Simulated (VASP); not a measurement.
TmPd3, 4 atoms in the cell. Symmetry: Pm-3m, No. 221, cubic system. Conventional cell: a = 4.005 Å, b = 4.005 Å, c = 4.005 Å, α = 90.00°, β = 90.00°, γ = 90.00°. Around Tm (site symmetry m-3m) lie 12 Pd at 2.83 Å. Pd (site symmetry 4/mmm) is surrounded by 4 Tm at 2.83 Å and 8 Pd at 2.83 Å. 

```yaml
Program: VASP 6.6.1
Task: single point
Functional: PBE
Potentials_or_basis: VASP PAW PBE potentials, release 64 (Tm, Pd)
Cutoff: 520 eV
k_mesh: 5 × 5 × 5
Occupations: fermi-dirac, width 0.1 eV
Spin: collinear spin, typed start
Starting_moments: "[1.6, 0.0, 0.0, 0.0] μB"
Dipole_correction: no
Further_INCAR_settings: ALGO = Normal; EDIFF = 1e-07; NBANDS = 38
```

Potentials or basis: VASP PAW PBE potentials, release 64 (Tm, Pd).

The run is started by

```bash
$ cat potpaw_PBE.64/Tm/POTCAR potpaw_PBE.64/Pd/POTCAR > POTCAR
$ mpirun -np 1 vasp_std > vasp.out
```

Hardware: 1 thread of AMD EPYC 9R45 (Zen 5) (shared host).

**Question.** Estimate the wall time of this run.

**Answer.** Run time: 73 s on 1 thread of AMD EPYC 9R45 (Zen 5), on a shared host, peak memory 0.19 GiB. Counts: scf iterations 31, k points 10.
